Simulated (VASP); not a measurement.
# CsGeBr3 (Pm-3m) in VASP: single point with PBE

Aim: the single point of CsGeBr3 with PBE.

All numbers are computed with VASP 6.6.1; they aren't measurements. Logs are shortened: lines on timing, memory, paths and dates and some standing lists are left out, and cuts for length are marked.

**1. The structure**

It takes space group Pm-3m (No. 221, cubic). The conventional cell has a = 5.533 Å, b = 5.533 Å, c = 5.533 Å, α = 90.00°, β = 90.00°, γ = 90.00°. Cs (site symmetry m-3m) is surrounded by 12 Br at 3.91 Å. Around Ge (site symmetry m-3m) lie 6 Br at 2.77 Å. Br (site symmetry 4/mmm) has 2 Ge at 2.77 Å as nearest neighbours.

The cell comes from a database or a generator and needn't be the stable form of this composition.

**2. Single point, PBE**

The input, INCAR:

```
ALGO = Normal
EDIFF = 1E-6
ENCUT = 520
GGA = PE
ISIF = 2
ISMEAR = 0
LASPH = True
LCHARG = False
LREAL = False
LWAVE = False
NBANDS = 30
NELM = 100
PREC = Accurate
SIGMA = 0.05
```

The input, KPOINTS:

```
k-points
0
Gamma
  6 6 6
```

The input, POSCAR:

```
CsGeBr3
1.0
    5.5333271400      0.0000000000      0.0000000000
    0.0000000000      5.5333271400      0.0000000000
    0.0000000000      0.0000000000      5.5333271400
Cs Ge Br
1 1 3
Direct
    0.0000000000      0.0000000000      0.0000000000
    0.5000000000      0.5000000000      0.5000000000
    0.5000000000      0.5000000000      0.0000000000
    0.5000000000      0.0000000000      0.5000000000
    0.0000000000      0.5000000000      0.5000000000
```

Potentials or basis: VASP PAW PBE potentials, release 64 (Cs_sv, Ge_d, Br).

Run with:

```sh
cat potpaw_PBE.64/Cs_sv/POTCAR potpaw_PBE.64/Ge_d/POTCAR potpaw_PBE.64/Br/POTCAR > POTCAR
mpirun -np 1 vasp_std > vasp.out
```

OUTCAR:

```text
EDIFF = 1E-6
   ENCUT = 520
   GGA = PE
   ISIF = 2
   ISMEAR = 0
   LASPH = True
   LREAL = False
   NELM = 100
   PREC = Accurate

 ion  position               nearest neighbor table
   1  0.000  0.000  0.000-
   2  0.500  0.500  0.500-   3 2.77   4 2.77   5 2.77   3 2.77   4 2.77   5 2.77
   3  0.500  0.500  0.000-   2 2.77   2 2.77
   4  0.500  0.000  0.500-   2 2.77   2 2.77
   5  0.000  0.500  0.500-   2 2.77   2 2.77

  LATTYP: Found a simple cubic cell.
 ALAT       =     5.5333271400

  Lattice vectors:

 A1 = (   5.5333271400,   0.0000000000,   0.0000000000)
 A2 = (   0.0000000000,   5.5333271400,   0.0000000000)
 A3 = (   0.0000000000,   0.0000000000,   5.5333271400)

Analysis of symmetry for initial positions (statically):
=====================================================================
 Subroutine PRICEL returns:
 Original cell was already a primitive cell.

 Routine SETGRP: Setting up the symmetry group for a
 simple cubic supercell.

 Subroutine GETGRP returns: Found 48 space group operations
 (whereof 48 operations were pure point group operations)
 out of a pool of 48 trial point group operations.

The static configuration has the point symmetry O_h .

Analysis of symmetry for dynamics (positions and initial velocities):
=====================================================================
 Subroutine PRICEL returns:
 Original cell was already a primitive cell.

 Routine SETGRP: Setting up the symmetry group for a
 simple cubic supercell.

 Subroutine GETGRP returns: Found 48 space group operations
 (whereof 48 operations were pure point group operations)
 out of a pool of 48 trial point group operations.

The dynamic configuration has the point symmetry O_h .

 Subroutine INISYM returns: Found 48 space group operations
 (whereof 48 operations are pure point group operations),
 and found     1 'primitive' translations

----------------------------------------------------------------------------------------

                                     Primitive cell

  volume of cell :     169.4178

  direct lattice vectors                    reciprocal lattice vectors
     5.533327140  0.000000000  0.000000000     0.180723094  0.000000000  0.000000000
     0.000000000  5.533327140  0.000000000     0.000000000  0.180723094  0.000000000
     0.000000000  0.000000000  5.533327140     0.000000000  0.000000000  0.180723094

  length of vectors
     5.533327140  5.533327140  5.533327140     0.180723094  0.180723094  0.180723094

  position of ions in fractional coordinates (direct lattice)
     0.000000000  0.000000000  0.000000000
     0.500000000  0.500000000  0.500000000
     0.500000000  0.500000000  0.000000000
     0.500000000  0.000000000  0.500000000
     0.000000000  0.500000000  0.500000000

  ion indices of the primitive-cell ions
   primitive index   ion index
                 1           1
                 2           2
                 3           3
                 4           4
                 5           5

----------------------------------------------------------------------------------------

 KPOINTS: k-points

Automatic generation of k-mesh.
 Grid dimensions read from file:
 generate k-points for:    6    6    6

 Generating k-lattice:

  Cartesian coordinates                     Fractional coordinates (reciprocal lattice)
     0.030120516  0.000000000  0.000000000     0.166666667  0.000000000  0.000000000
     0.000000000  0.030120516  0.000000000     0.000000000  0.166666667  0.000000000
     0.000000000  0.000000000  0.030120516     0.000000000  0.000000000  0.166666667

  Length of vectors
     0.030120516  0.030120516  0.030120516

  Shift w.r.t. Gamma in fractional coordinates (k-lattice)
     0.000000000  0.000000000  0.000000000

 Subroutine IBZKPT returns following result:
 ===========================================

 Found     20 irreducible k-points:

 Following reciprocal coordinates:
            Coordinates               Weight
  0.000000  0.000000  0.000000      1.000000
  0.166667  0.000000  0.000000      6.000000
  0.333333  0.000000  0.000000      6.000000
  0.500000  0.000000  0.000000      3.000000
  0.166667  0.166667  0.000000     12.000000
  0.333333  0.166667  0.000000     24.000000
[... 12 lines left out ...]
  0.500000  0.500000  0.333333      6.000000
  0.500000  0.500000  0.500000      1.000000
   k-points           NKPTS =     20   k-points in BZ     NKDIM =     20   number of bands    NBANDS=     30
   number of dos      NEDOS =    301   number of ions     NIONS =      5
   total plane-waves  NPLWV =  74088
   dimension x,y,z NGX =    42 NGY =   42 NGZ =   42
   dimension x,y,z NGXF=    84 NGYF=   84 NGZF=   84
   ions per type =               1   1   3
   NGX,Y,Z   is equivalent  to a cutoff of  12.62, 12.62, 12.62 a.u.
   NGXF,Y,Z  is equivalent  to a cutoff of  25.24, 25.24, 25.24 a.u.
 SYSTEM =  unknown system
   PREC   = accura    normal or accurate (medium, high low for compatibility)
   ISTART =      0    job   : 0-new  1-cont  2-samecut
   ICHARG =      2    charge: 1-file 2-atom 10-const
   ISPIN  =      1    spin polarized calculation?
   LNONCOLLINEAR =      F non collinear calculations
   LSORBIT =      F    spin-orbit coupling
   LASPH  =      T    aspherical Exc in radial PAW
   ENCUT  =  520.0 eV  38.22 Ry    6.18 a.u.  10.29 10.29 10.29*2*pi/ulx,y,z
   NELM   =    100;   NELMIN=  2; NELMDL= -5     # of ELM steps
   EDIFF  = 0.1E-05   stopping-criterion for ELM
   LREAL  =      F    real-space projection
   EDIFFG = 0.1E-04   stopping-criterion for IOM
   NSW    =      0    number of steps for IOM
   IBRION =     -1    ionic relax: 0-MD 1-quasi-New 2-CG
   NFREE  =      0    steps in history (QN), initial steepest desc. (CG)
   ISIF   =      2    stress and relaxation
   ISYM   =      2    0-nonsym 1-usesym 2-fastsym
   POTIM  = 0.5000    time-step for ionic-motion
   TEBEG  =    0.0;   TEEND  =   0.0 temperature during run
   PSTRESS=    0.0 pullay stress
   NELECT =      44.0000    total number of electrons
   NUPDOWN=      -1.0000    fix difference up-down
   EMIN   =  10.00;   EMAX   =-10.00  energy-range for DOS
   EFERMI =   0.00;   METHOD = LEGACY
   ISMEAR =     0;   SIGMA  =   0.05  broadening in eV -4-tet -1-fermi 0-gaus
   EFERMI_NEDOS =   21; number of points for ismear=-14 and -15
   IALGO  =     38    algorithm
   IMIX   =      4    mixing-type and parameters
     AMIX     =   0.40;   BMIX     =  1.00
     AMIX_MAG =   1.60;   BMIX_MAG =  1.00
  volume/ion in A,a.u.               =      33.88       228.66
  Fermi-wavevector in a.u.,A,eV,Ry     =   1.044494  1.973808 14.843523  1.090968
  Thomas-Fermi vector in A             =   2.179249
   LORBIT       =      0    0 simple, 1 ext, 2 COOP (PROOUT), +10 PAW based schemes
   GGA     = PE    functional components
   LHFCALC =     F    Hartree Fock is set to
   AEXX    =    0.0000 exact exchange contribution
   IVDW    =     0    specifies the selected vdW correction
   LEPSILON=     F    determine dielectric tensor
   LRPA    =     F    only Hartree local field effects (RPA)
 non-spin polarized calculation
 Gauss-broadening in eV      SIGMA  =   0.05
  energy-cutoff  :      520.00
  volume of cell :      169.42
 maximum number of plane-waves:      4632
 NGX is ok and might be reduce to    42
   NGX = 21   NGY = 21   NGZ = 21

 number of electron      44.0000014 magnetization

 Free energy of the ion-electron system (eV)
  ---------------------------------------------------
  ext. energy  EPLUGINS =         0.00000000
  ---------------------------------------------------
  free energy    TOTEN  =       -15.87371367 eV

  energy without entropy =      -15.87371367  energy(sigma->0) =      -15.87371367

 E-fermi :   2.2405     XC(G=0):  -8.2418

 val. band max:        1.9690727679   @ k =   0.5000   0.5000   0.5000
 cond. band min:       2.5369737732   @ k =   0.5000   0.5000   0.5000
 fundamental gap:      0.5679010053
 Fermi energy:         2.2405467424

 k-point     1 :       0.0000    0.0000    0.0000
  band No.  band energies     occupation
      1     -23.4047      2.00000
      2     -23.4047      2.00000
      3     -23.3939      2.00000
      4     -23.3939      2.00000
      5     -23.3939      2.00000
      6     -19.4744      2.00000
[... 22 lines left out ...]
     29       7.3129      0.00000
     30       7.3129      0.00000

 k-point     2 :       0.1667    0.0000    0.0000
  band No.  band energies     occupation
      1     -23.4047      2.00000
      2     -23.4044      2.00000
      3     -23.3940      2.00000
      4     -23.3940      2.00000
      5     -23.3939      2.00000
      6     -19.4735      2.00000
[... 22 lines left out ...]
     29       6.6418      0.00000
     30       7.3057      0.00000

 k-point     3 :       0.3333    0.0000    0.0000
  band No.  band energies     occupation
      1     -23.4047      2.00000
      2     -23.4038      2.00000
      3     -23.3940      2.00000
      4     -23.3940      2.00000
      5     -23.3939      2.00000
      6     -19.4718      2.00000
[... 22 lines left out ...]
     29       6.9273      0.00000
     30       7.7572      0.00000

 k-point     4 :       0.5000    0.0000    0.0000
  band No.  band energies     occupation
      1     -23.4047      2.00000
      2     -23.4035      2.00000
      3     -23.3940      2.00000
      4     -23.3940      2.00000
      5     -23.3939      2.00000
      6     -19.4709      2.00000
[... 22 lines left out ...]
     29       7.2701      0.00000
     30       7.6270      0.00000

 k-point     5 :       0.1667    0.1667    0.0000
  band No.  band energies     occupation
      1     -23.4045      2.00000
      2     -23.4042      2.00000
      3     -23.3940      2.00000
      4     -23.3940      2.00000
      5     -23.3940      2.00000
      6     -19.4727      2.00000
[... 22 lines left out ...]
     29       6.7988      0.00000
     30       7.2027      0.00000
[... 394 lines left out ...]
     29       7.8173      0.00000
     30       8.2443      0.00000

 k-point    18 :       0.5000    0.3333    0.3333
  band No.  band energies     occupation
      1     -23.4033      2.00000
      2     -23.4031      2.00000
      3     -23.3941      2.00000
      4     -23.3941      2.00000
      5     -23.3940      2.00000
      6     -19.4671      2.00000
[... 22 lines left out ...]
     29       7.4041      0.00000
     30       8.0184      0.00000

 k-point    19 :       0.5000    0.5000    0.3333
  band No.  band energies     occupation
      1     -23.4032      2.00000
      2     -23.4029      2.00000
      3     -23.3941      2.00000
      4     -23.3941      2.00000
      5     -23.3941      2.00000
      6     -19.4665      2.00000
[... 22 lines left out ...]
     29       7.1130      0.00000
     30       8.2099      0.00000

 k-point    20 :       0.5000    0.5000    0.5000
  band No.  band energies     occupation
      1     -23.4029      2.00000
      2     -23.4029      2.00000
      3     -23.3941      2.00000
      4     -23.3941      2.00000
      5     -23.3941      2.00000
      6     -19.4660      2.00000
[... 22 lines left out ...]
     29       6.9253      0.00000
     30       8.4786      0.00000

------------------------ aborting loop because EDIFF is reached ----------------------------------------

  FORCE on cell =-STRESS in cart. coord.  units (eV):
  Direction    XX          YY          ZZ          XY          YZ          ZX
  --------------------------------------------------------------------------------------
  -------------------------------------------------------------------------------------
  Total        1.0746930      1.0746930      1.0746930     -0.0000000     -0.0000000     -0.0000000
  in kB       10.1633283     10.1633283     10.1633283     -0.0000000     -0.0000000     -0.0000000
  external PRESSURE =      10.1633283 kB  Pullay stress =       0.0000000 kB

 VOLUME and BASIS-vectors are now :
 -----------------------------------------------------------------------------
  energy-cutoff  :      520.00
  volume of cell :      169.42
      direct lattice vectors                 reciprocal lattice vectors
     5.533327140  0.000000000  0.000000000     0.180723094  0.000000000  0.000000000
     0.000000000  5.533327140  0.000000000     0.000000000  0.180723094  0.000000000
     0.000000000  0.000000000  5.533327140     0.000000000  0.000000000  0.180723094

 POSITION                                       TOTAL-FORCE (eV/Angst)
 -----------------------------------------------------------------------------------
      0.00000      0.00000      0.00000         0.000000      0.000000      0.000000
      2.76666      2.76666      2.76666         0.000000      0.000000      0.000000
      2.76666      2.76666      0.00000         0.000000      0.000000      0.000000
      2.76666      0.00000      2.76666         0.000000      0.000000      0.000000
      0.00000      2.76666      2.76666         0.000000      0.000000      0.000000
 -----------------------------------------------------------------------------------
    total drift:                                0.000000     -0.000000     -0.000000

  FREE ENERGIE OF THE ION-ELECTRON SYSTEM (eV)
  ---------------------------------------------------
  free  energy   TOTEN  =       -15.8737136740 eV

  energy  without entropy=      -15.8737136740  energy(sigma->0) =      -15.87371367
```

It took 42 s on 1 thread of Intel Xeon 6975P-C (Granite Rapids), shared host; peak memory 0.31 GiB.

What came out:

* Free energy: -15.8737 eV
* Pressure: 1.0 GPa
* Band gap on the k mesh: 0.57 eV, direct

Caveat: spin-orbit coupling is left out, which moves the levels of the heavy elements.
